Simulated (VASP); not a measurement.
# NaNiO2 (C2/m) in VASP: relaxation of the atoms with PBEsol+U

Aim: the relaxation of the atoms of NaNiO2 with PBEsol+U.

Everything below comes from runs of VASP 6.6.1. Logs are shortened: lines on timing, memory, paths and dates and some standing lists are left out, and cuts for length are marked.

### 1 The cell of the first run

Symmetry: C2/m, No. 12, monoclinic system. The conventional cell has a = 5.342 Å, b = 2.851 Å, c = 5.601 Å, α = 90.00°, β = 110.77°, γ = 90.00°. Na (site symmetry 2/m) has 6 O at 2.33 to 2.36 Å and 6 Na at 2.85 to 3.03 Å within 3.1 Å. Within 2.5 Å of Ni (site symmetry 2/m) lie 6 O at 1.91 to 2.18 Å. O (site symmetry m) has 3 Ni at 1.91 to 2.18 Å and 3 Na at 2.33 to 2.36 Å within 2.5 Å.

### 2 Relaxation of the atoms, PBEsol+U, collinear spin, ferromagnetic start (strain zz of +0.005)

The input, INCAR:

```
SYSTEM = NaNiO2
  ALGO = Normal
  EDIFF = 1E-6
  EDIFFG = -0.002
  ENCUT = 520
  GGA = PS
  IBRION = 2
  ISIF = 2
  ISMEAR = 0
  ISPIN = 2
  KPAR = 4
  LASPH = .True.
  LCHARG = .False.
  LDAU = .True.
  LDAUJ = 0 0 0
  LDAUL = -1 2 -1
  LDAUPRINT = 1
  LDAUTYPE = 2
  LDAUU = 0 6.2 0
  LMAXMIX = 4
  LORBIT = 11
  LREAL = .False.
  LWAVE = .False.
  MAGMOM = 0 1.17 0 0
  NELM = 150
  NSW = 50
  PREC = Accurate
  SIGMA = 0.01
```

The input, KPOINTS:

```
k-points
0
Gamma
  12 12 6
  0 0 0
```

The input, POSCAR:

```
NaNiO2
1.0
    2.6711090118     -1.4257214488     -0.0061342311
    2.6711090118      1.4257214488     -0.0061342311
   -1.9741805741      0.0000000000      5.2418392279
Na Ni O
1 1 2
Direct
    0.5000000000      0.5000000000      0.5000000000
    0.0000000000      0.0000000000      0.0000000000
    0.2860120509      0.2860120509      0.8028739741
    0.7139879491      0.7139879491      0.1971260259
```

Potentials or basis: VASP PAW PBE potentials, release 64 (Na_pv, Ni, O).

Launch:

```
$ cat potpaw_PBE.64/Na_pv/POTCAR potpaw_PBE.64/Ni/POTCAR potpaw_PBE.64/O/POTCAR > POTCAR
$ mpirun -np 4 vasp_std > vasp.out
```

OUTCAR:

```text
SYSTEM = NaNiO2
   EDIFF = 1E-6
   EDIFFG = -0.002
   ENCUT = 520
   GGA = PS
   IBRION = 2
   ISIF = 2
   ISMEAR = 0
   ISPIN = 2
   LASPH = .True.
   LORBIT = 11
   LREAL = .False.
   NELM = 150
   NSW = 50
   PREC = Accurate

 ion  position               nearest neighbor table
   1  0.500  0.500  0.500-   3 2.33   3 2.33   4 2.33   4 2.33   3 2.36   4 2.36
   2  0.000  0.000  0.000-   4 1.91   4 1.91   3 1.91   3 1.91   3 2.18   4 2.18
   3  0.286  0.286  0.803-   2 1.91   2 1.91   2 2.18   1 2.33   1 2.33   1 2.36
   4  0.714  0.714  0.197-   2 1.91   2 1.91   2 2.18   1 2.33   1 2.33   1 2.36

  LATTYP: Found a base centered monoclinic cell.
 ALAT       =     5.3422321109
 B/A-ratio  =     0.5337549620
 C/A-ratio  =     1.0484893985
 COS(beta)  =    -0.3546002878

  Lattice vectors:

 A1 = (   2.6711090118,  -1.4257214488,  -0.0061342311)
 A2 = (   2.6711090118,   1.4257214488,  -0.0061342311)
 A3 = (  -1.9741805741,   0.0000000000,   5.2418392279)

Analysis of symmetry for initial positions (statically):
=====================================================================
 Subroutine PRICEL returns:
 Original cell was already a primitive cell.

 Routine SETGRP: Setting up the symmetry group for a
 base centered monoclinic supercell.

 Subroutine GETGRP returns: Found  4 space group operations
 (whereof  4 operations were pure point group operations)
 out of a pool of  4 trial point group operations.

The static configuration has the point symmetry C_2h.

Analysis of symmetry for dynamics (positions and initial velocities):
=====================================================================
 Subroutine PRICEL returns:
 Original cell was already a primitive cell.

 Routine SETGRP: Setting up the symmetry group for a
 base centered monoclinic supercell.

 Subroutine GETGRP returns: Found  4 space group operations
 (whereof  4 operations were pure point group operations)
 out of a pool of  4 trial point group operations.

The dynamic configuration has the point symmetry C_2h.

Analysis of structural, dynamic, and magnetic symmetry:
=====================================================================
 Subroutine PRICEL returns:
 Original cell was already a primitive cell.

 Routine SETGRP: Setting up the symmetry group for a
 base centered monoclinic supercell.

 Subroutine GETGRP returns: Found  4 space group operations
 (whereof  4 operations were pure point group operations)
 out of a pool of  4 trial point group operations.

The overall configuration has the point symmetry C_2h.

 Subroutine INISYM returns: Found  4 space group operations
 (whereof  4 operations are pure point group operations),
 and found     1 'primitive' translations

----------------------------------------------------------------------------------------

                                     Primitive cell

  volume of cell :      39.8900

  direct lattice vectors                    reciprocal lattice vectors
     2.671109012 -1.425721449 -0.006134231     0.187350208 -0.350699641  0.070559803
     2.671109012  1.425721449 -0.006134231     0.187350208  0.350699641  0.070559803
    -1.974180574  0.000000000  5.241839228     0.000438491  0.000000000  0.190937878

  length of vectors
     3.027795011  3.027795011  5.601273733     0.403818059  0.403818059  0.190938382

  position of ions in fractional coordinates (direct lattice)
     0.500000000  0.500000000  0.500000000
     0.000000000  0.000000000  0.000000000
     0.286012051  0.286012051  0.802873974
     0.713987949  0.713987949  0.197126026

  ion indices of the primitive-cell ions
   primitive index   ion index
                 1           1
                 2           2
                 3           3
                 4           4

----------------------------------------------------------------------------------------

 KPOINTS: k-points

Automatic generation of k-mesh.
 Grid dimensions read from file:
 generate k-points for:   12   12    6

 Generating k-lattice:

  Cartesian coordinates                     Fractional coordinates (reciprocal lattice)
     0.015612517 -0.029224970  0.005879984     0.083333333  0.000000000  0.000000000
     0.015612517  0.029224970  0.005879984     0.000000000  0.083333333  0.000000000
     0.000073082  0.000000000  0.031822980     0.000000000  0.000000000  0.166666667

  Length of vectors
     0.033651505  0.033651505  0.031823064

  Shift w.r.t. Gamma in fractional coordinates (k-lattice)
     0.000000000  0.000000000  0.000000000

 Subroutine IBZKPT returns following result:
 ===========================================

 Found    242 irreducible k-points:

 Following reciprocal coordinates:
            Coordinates               Weight
  0.000000  0.000000  0.000000      1.000000
  0.083333 -0.000000  0.000000      4.000000
  0.166667  0.000000  0.000000      4.000000
  0.250000  0.000000  0.000000      4.000000
  0.333333  0.000000  0.000000      4.000000
  0.416667  0.000000  0.000000      4.000000
[... 16 lines left out ...]
  0.500000  0.166667  0.000000      4.000000
 -0.416667  0.166667 -0.000000      4.000000
 [... further k-points ...]
   k-points           NKPTS =    242   k-points in BZ     NKDIM =    242   number of bands    NBANDS=     19
   number of dos      NEDOS =    301   number of ions     NIONS =      4
   total plane-waves  NPLWV =  24192
   dimension x,y,z NGX =    24 NGY =   24 NGZ =   42
   dimension x,y,z NGXF=    48 NGYF=   48 NGZF=   84
   ions per type =               1   1   2
   NGX,Y,Z   is equivalent  to a cutoff of  13.18, 13.18, 12.47 a.u.
   NGXF,Y,Z  is equivalent  to a cutoff of  26.36, 26.36, 24.93 a.u.
 SYSTEM =  NaNiO2
   PREC   = accura    normal or accurate (medium, high low for compatibility)
   ISTART =      0    job   : 0-new  1-cont  2-samecut
   ICHARG =      2    charge: 1-file 2-atom 10-const
   ISPIN  =      2    spin polarized calculation?
   LNONCOLLINEAR =      F non collinear calculations
   LSORBIT =      F    spin-orbit coupling
   LASPH  =      T    aspherical Exc in radial PAW
   ENCUT  =  520.0 eV  38.22 Ry    6.18 a.u.   5.63  5.63 10.41*2*pi/ulx,y,z
   NELM   =    150;   NELMIN=  2; NELMDL= -5     # of ELM steps
   EDIFF  = 0.1E-05   stopping-criterion for ELM
   LREAL  =      F    real-space projection
   EDIFFG = -.2E-02   stopping-criterion for IOM
   NSW    =     50    number of steps for IOM
   IBRION =      2    ionic relax: 0-MD 1-quasi-New 2-CG
   NFREE  =      1    steps in history (QN), initial steepest desc. (CG)
   ISIF   =      2    stress and relaxation
   ISYM   =      2    0-nonsym 1-usesym 2-fastsym
   POTIM  = 0.5000    time-step for ionic-motion
   TEBEG  =    0.0;   TEEND  =   0.0 temperature during run
   PSTRESS=    0.0 pullay stress
   NELECT =      29.0000    total number of electrons
   NUPDOWN=      -1.0000    fix difference up-down
   EMIN   =  10.00;   EMAX   =-10.00  energy-range for DOS
   EFERMI =   0.00;   METHOD = LEGACY
   ISMEAR =     0;   SIGMA  =   0.01  broadening in eV -4-tet -1-fermi 0-gaus
   EFERMI_NEDOS =   21; number of points for ismear=-14 and -15
   IALGO  =     38    algorithm
   IMIX   =      4    mixing-type and parameters
     AMIX     =   0.40;   BMIX     =  1.00
     AMIX_MAG =   1.60;   BMIX_MAG =  1.00
  volume/ion in A,a.u.               =       9.97        67.30
  Fermi-wavevector in a.u.,A,eV,Ry     =   1.472039  2.781751 29.482464  2.166900
  Thomas-Fermi vector in A             =   2.587102
   LORBIT       =     11    0 simple, 1 ext, 2 COOP (PROOUT), +10 PAW based schemes
 LDA+U is selected, type is set to LDAUTYPE =  2
   angular momentum for each species LDAUL =    -1    2   -1
   U (eV)           for each species LDAUU =   0.0  6.2  0.0
   J (eV)           for each species LDAUJ =   0.0  0.0  0.0
   GGA     = PS    functional components
   LHFCALC =     F    Hartree Fock is set to
   AEXX    =    0.0000 exact exchange contribution
   IVDW    =     0    specifies the selected vdW correction
   LEPSILON=     F    determine dielectric tensor
   LRPA    =     F    only Hartree local field effects (RPA)
 conjugate gradient relaxation of ions
 spin polarized calculation
 Gauss-broadening in eV      SIGMA  =   0.01
  energy-cutoff  :      520.00
  volume of cell :       39.89
 maximum number of plane-waves:      1093
   NGX = 11   NGY = 11   NGZ = 21

--------------------------------------- Ionic step        1  -------------------------------------------

 number of electron      28.9999985 magnetization       1.0000288

 Free energy of the ion-electron system (eV)
  ---------------------------------------------------
  ext. energy  EPLUGINS =         0.00000000
  ---------------------------------------------------
  free energy    TOTEN  =       -19.99460724 eV

  energy without entropy =      -19.99460724  energy(sigma->0) =      -19.99460724

------------------------ aborting loop because EDIFF is reached ----------------------------------------

  FORCE on cell =-STRESS in cart. coord.  units (eV):
  Direction    XX          YY          ZZ          XY          YZ          ZX
  --------------------------------------------------------------------------------------
  -------------------------------------------------------------------------------------
  Total       -1.2862580     -1.9318492     -1.2188452      0.0000000      0.0000000     -0.3346155
  in kB      -51.6623883    -77.5924767    -48.9547613      0.0000000      0.0000000    -13.4397895
  external PRESSURE =     -59.4032088 kB  Pullay stress =       0.0000000 kB
[... 209 lines left out ...]
  FREE ENERGIE OF THE ION-ELECTRON SYSTEM (eV)
  ---------------------------------------------------
  free  energy   TOTEN  =       -20.0115001463 eV

  energy  without entropy=      -20.0115001463  energy(sigma->0) =      -20.01150015

atom =   2  type =  2  l = 2

 onsite density matrix

spin component  1

  0.8945 -0.1454  0.0000  0.0000  0.0000
 -0.1454  0.7691  0.0000  0.0000  0.0000
  0.0000  0.0000  0.9903  0.0061  0.0023
  0.0000  0.0000  0.0061  1.0131 -0.0228
  0.0000  0.0000  0.0023 -0.0228  1.0191

spin component  2

  0.7996 -0.2605  0.0000  0.0000  0.0000
 -0.2605  0.6274  0.0000  0.0000  0.0000
  0.0000  0.0000  0.9848 -0.0341  0.0360
  0.0000  0.0000 -0.0341  0.5440  0.3779
  0.0000  0.0000  0.0360  0.3779  0.6730

 occupancies and eigenvectors

  o =  0.2220  v =  0.0000  0.0000  0.0000  0.0000  0.0000  0.0000  0.0000  0.0644  0.7624 -0.6439      0.0000  0.0000  0.0000  0.0000  0.0000  0.0000  0.0000  0.0000  0.0000  0.0000
  o =  0.4392  v =  0.0000  0.0000  0.0000  0.0000  0.0000 -0.5857 -0.8105  0.0000  0.0000  0.0000      0.0000  0.0000  0.0000  0.0000  0.0000  0.0000  0.0000  0.0000  0.0000  0.0000
  o =  0.6734  v = -0.5495 -0.8355  0.0000  0.0000  0.0000  0.0000  0.0000  0.0000  0.0000  0.0000      0.0000  0.0000  0.0000  0.0000  0.0000  0.0000  0.0000  0.0000  0.0000  0.0000
  o =  0.9841  v =  0.0000  0.0000  0.0000  0.0000  0.0000  0.0000  0.0000 -0.8141  0.4133  0.4080      0.0000  0.0000  0.0000  0.0000  0.0000  0.0000  0.0000  0.0000  0.0000  0.0000
  o =  0.9854  v =  0.0000  0.0000  0.7855 -0.4872 -0.3815  0.0000  0.0000  0.0000  0.0000  0.0000      0.0000  0.0000  0.0000  0.0000  0.0000  0.0000  0.0000  0.0000  0.0000  0.0000
  o =  0.9878  v =  0.0000  0.0000  0.0000  0.0000  0.0000 -0.8105  0.5857  0.0000  0.0000  0.0000      0.0000  0.0000  0.0000  0.0000  0.0000  0.0000  0.0000  0.0000  0.0000  0.0000
  o =  0.9902  v = -0.8355  0.5495  0.0000  0.0000  0.0000  0.0000  0.0000  0.0000  0.0000  0.0000      0.0000  0.0000  0.0000  0.0000  0.0000  0.0000  0.0000  0.0000  0.0000  0.0000
  o =  0.9958  v =  0.0000  0.0000  0.0000  0.0000  0.0000  0.0000  0.0000  0.5772  0.4979  0.6473      0.0000  0.0000  0.0000  0.0000  0.0000  0.0000  0.0000  0.0000  0.0000  0.0000
  o =  0.9979  v =  0.0000  0.0000  0.6169  0.5682  0.5445  0.0000  0.0000  0.0000  0.0000  0.0000      0.0000  0.0000  0.0000  0.0000  0.0000  0.0000  0.0000  0.0000  0.0000  0.0000
  o =  1.0392  v =  0.0000  0.0000 -0.0485 -0.6631  0.7469  0.0000  0.0000  0.0000  0.0000  0.0000      0.0000  0.0000  0.0000  0.0000  0.0000  0.0000  0.0000  0.0000  0.0000  0.0000

--------------------------------------- Ionic step        7  -------------------------------------------

 number of electron      28.9999979 magnetization       0.9999999

 Free energy of the ion-electron system (eV)
  ---------------------------------------------------
  ext. energy  EPLUGINS =         0.00000000
  ---------------------------------------------------
  free energy    TOTEN  =       -20.01150619 eV

  energy without entropy =      -20.01150619  energy(sigma->0) =      -20.01150619

 E-fermi :   3.9637     XC(G=0): -11.4204

 val. band max:        3.8722056224   @ k =   0.0000   0.0000   0.5000
 cond. band min:       4.3453333834   @ k =  -0.1667   0.1667   0.5000
 fundamental gap:      0.4731277610
 Fermi energy:         3.9637247106

 spin component 1

 k-point     1 :       0.0000    0.0000    0.0000
  band No.  band energies     occupation
      1     -18.0098      1.00000
      2     -17.8648      1.00000
      3     -17.8615      1.00000
      4     -14.5634      1.00000
      5     -12.7325      1.00000
      6      -3.1640      1.00000
[... 1082 lines left out ...]
  FREE ENERGIE OF THE ION-ELECTRON SYSTEM (eV)
  ---------------------------------------------------
  free  energy   TOTEN  =       -20.0115061864 eV

  energy  without entropy=      -20.0115061864  energy(sigma->0) =      -20.01150619

 reached required accuracy - stopping structural energy minimisation

 total charge

# of ion       s       p       d       tot
------------------------------------------
    1        0.068   6.007   0.000   6.075
    2        0.438   0.629   8.281   9.348
    3        1.556   3.407   0.000   4.963
    4        1.556   3.407   0.000   4.963
--------------------------------------------------
tot          3.618  13.449   8.281  25.348

 magnetization (x)

# of ion       s       p       d       tot
------------------------------------------
    1        0.002   0.000   0.000   0.002
    2        0.011   0.006   1.056   1.073
    3        0.005  -0.033   0.000  -0.028
    4        0.005  -0.033   0.000  -0.028
--------------------------------------------------
tot          0.022  -0.059   1.056   1.019
```

It took 4.4 min on 4 MPI ranks of Intel Xeon Platinum 8259CL at 2.50GHz (Skylake/Cascade Lake), shared host; peak memory 0.41 GiB.

What came out:

| Item | Value |
| --- | --- |
| Free energy | -20.0115 eV |
| Energy gained by relaxing | 4.2 meV/atom |
| Ionic steps | 7 |
| Pressure after relaxing | -4.4 GPa |
| Band gap on the k mesh | 0.47 eV, indirect (least direct gap 0.88 eV) |
| Net moment | 1.00 μB per cell |
| Site moments | Na +0.00; Ni +1.07; O -0.03 μB |
| Valence electrons inside the program's atomic spheres | Na 6.08; Ni 9.35; O 4.96 |

Stress tensor (GPa, compression positive):
```
-3.98  0.00 -0.35
 0.00 -6.48  0.00
-0.35  0.00 -2.81
```

Step by step:
```
step  energy change (eV)  largest force (eV/Å)  pressure (GPa)
   1              0.0000                0.5239           -5.94
   2             -0.0162                0.1113           -4.85
   3             -0.0169                0.0079           -4.55
   4             -0.0169                0.0125           -4.51
   5             -0.0169                0.0121           -4.57
   6             -0.0169                0.0095           -4.60
   7             -0.0169                0.0015           -4.43
```

Final structure:
```
CELL_PARAMETERS angstrom
2.67111 -1.42572 -0.00613
2.67111 1.42572 -0.00613
-1.97418 0.00000 5.24184
ATOMIC_POSITIONS crystal
Na 0.50000 0.50000 0.50000
Ni 0.00000 0.00000 0.00000
O 0.29025 0.29025 0.80855
O 0.70975 0.70975 0.19145
```

Levels at points of the mesh, in eV from the valence-band top:
Spin up:
```tsv
k point	band 12	band 13	band 14	band 15	band 16	band 17	band 18	band 19
(0.00, 0.00, 0.00)	-1.14	-1.13	-0.81	-0.06	1.58	4.35	8.34	10.27
(0.50, 0.00, 0.00)	-2.94	-2.80	-2.03	-0.27	0.94	9.30	9.60	10.53
(0.50, 0.50, 0.00)	-2.94	-2.08	-1.68	-0.33	1.56	7.98	9.44	10.65
(0.00, 0.00, 0.50)	-2.05	-1.18	-0.88	0.00	1.63	6.31	6.93	9.89
(0.50, 0.00, 0.50)	-3.07	-2.67	-1.84	-0.19	1.06	7.93	9.80	10.44
(0.50, 0.50, 0.50)	-2.79	-2.08	-1.89	-0.68	1.54	8.90	9.45	11.04
```
Spin down:
```
           k point  band 10  band 11  band 12  band 13  band 14  band 15  band 16  band 17  band 18  band 19
(0.00, 0.00, 0.00)    -2.27    -1.68    -1.24    -1.21    -0.74     2.92     2.98     4.60     8.40    10.48
(0.50, 0.00, 0.00)    -2.97    -2.90    -2.70    -1.92    -1.34     2.30     3.14     9.40     9.68    10.55
(0.50, 0.50, 0.00)    -3.24    -2.51    -2.15    -1.81    -1.23     2.88     3.12     8.01     9.48    10.84
(0.00, 0.00, 0.50)    -2.48    -2.01    -1.52    -1.26    -0.85     2.96     3.09     6.30     7.25     9.96
(0.50, 0.00, 0.50)    -2.94    -2.76    -2.74    -1.73    -1.37     2.44     3.16     7.96     9.86    10.74
(0.50, 0.50, 0.50)    -3.25    -2.37    -2.14    -2.01    -1.48     2.87     3.03     8.96     9.43    11.11
```

Eigenvalues of the final occupation matrices:
```tsv
site	spin	trace	eigenvalues
site 2 d	1	4.69	0.67 0.99 0.99 1.00 1.04
site 2 d	2	3.63	0.22 0.44 0.98 0.99 1.00
```

Caveat: the cell differs from its parent crystal (strain zz of +0.005); the PAW data sets were made with another functional, which shifts forces and pressure a little; a cell with one magnetic atom can't hold antiferromagnetic order, which such compounds often take. A k mesh can miss the band edges.
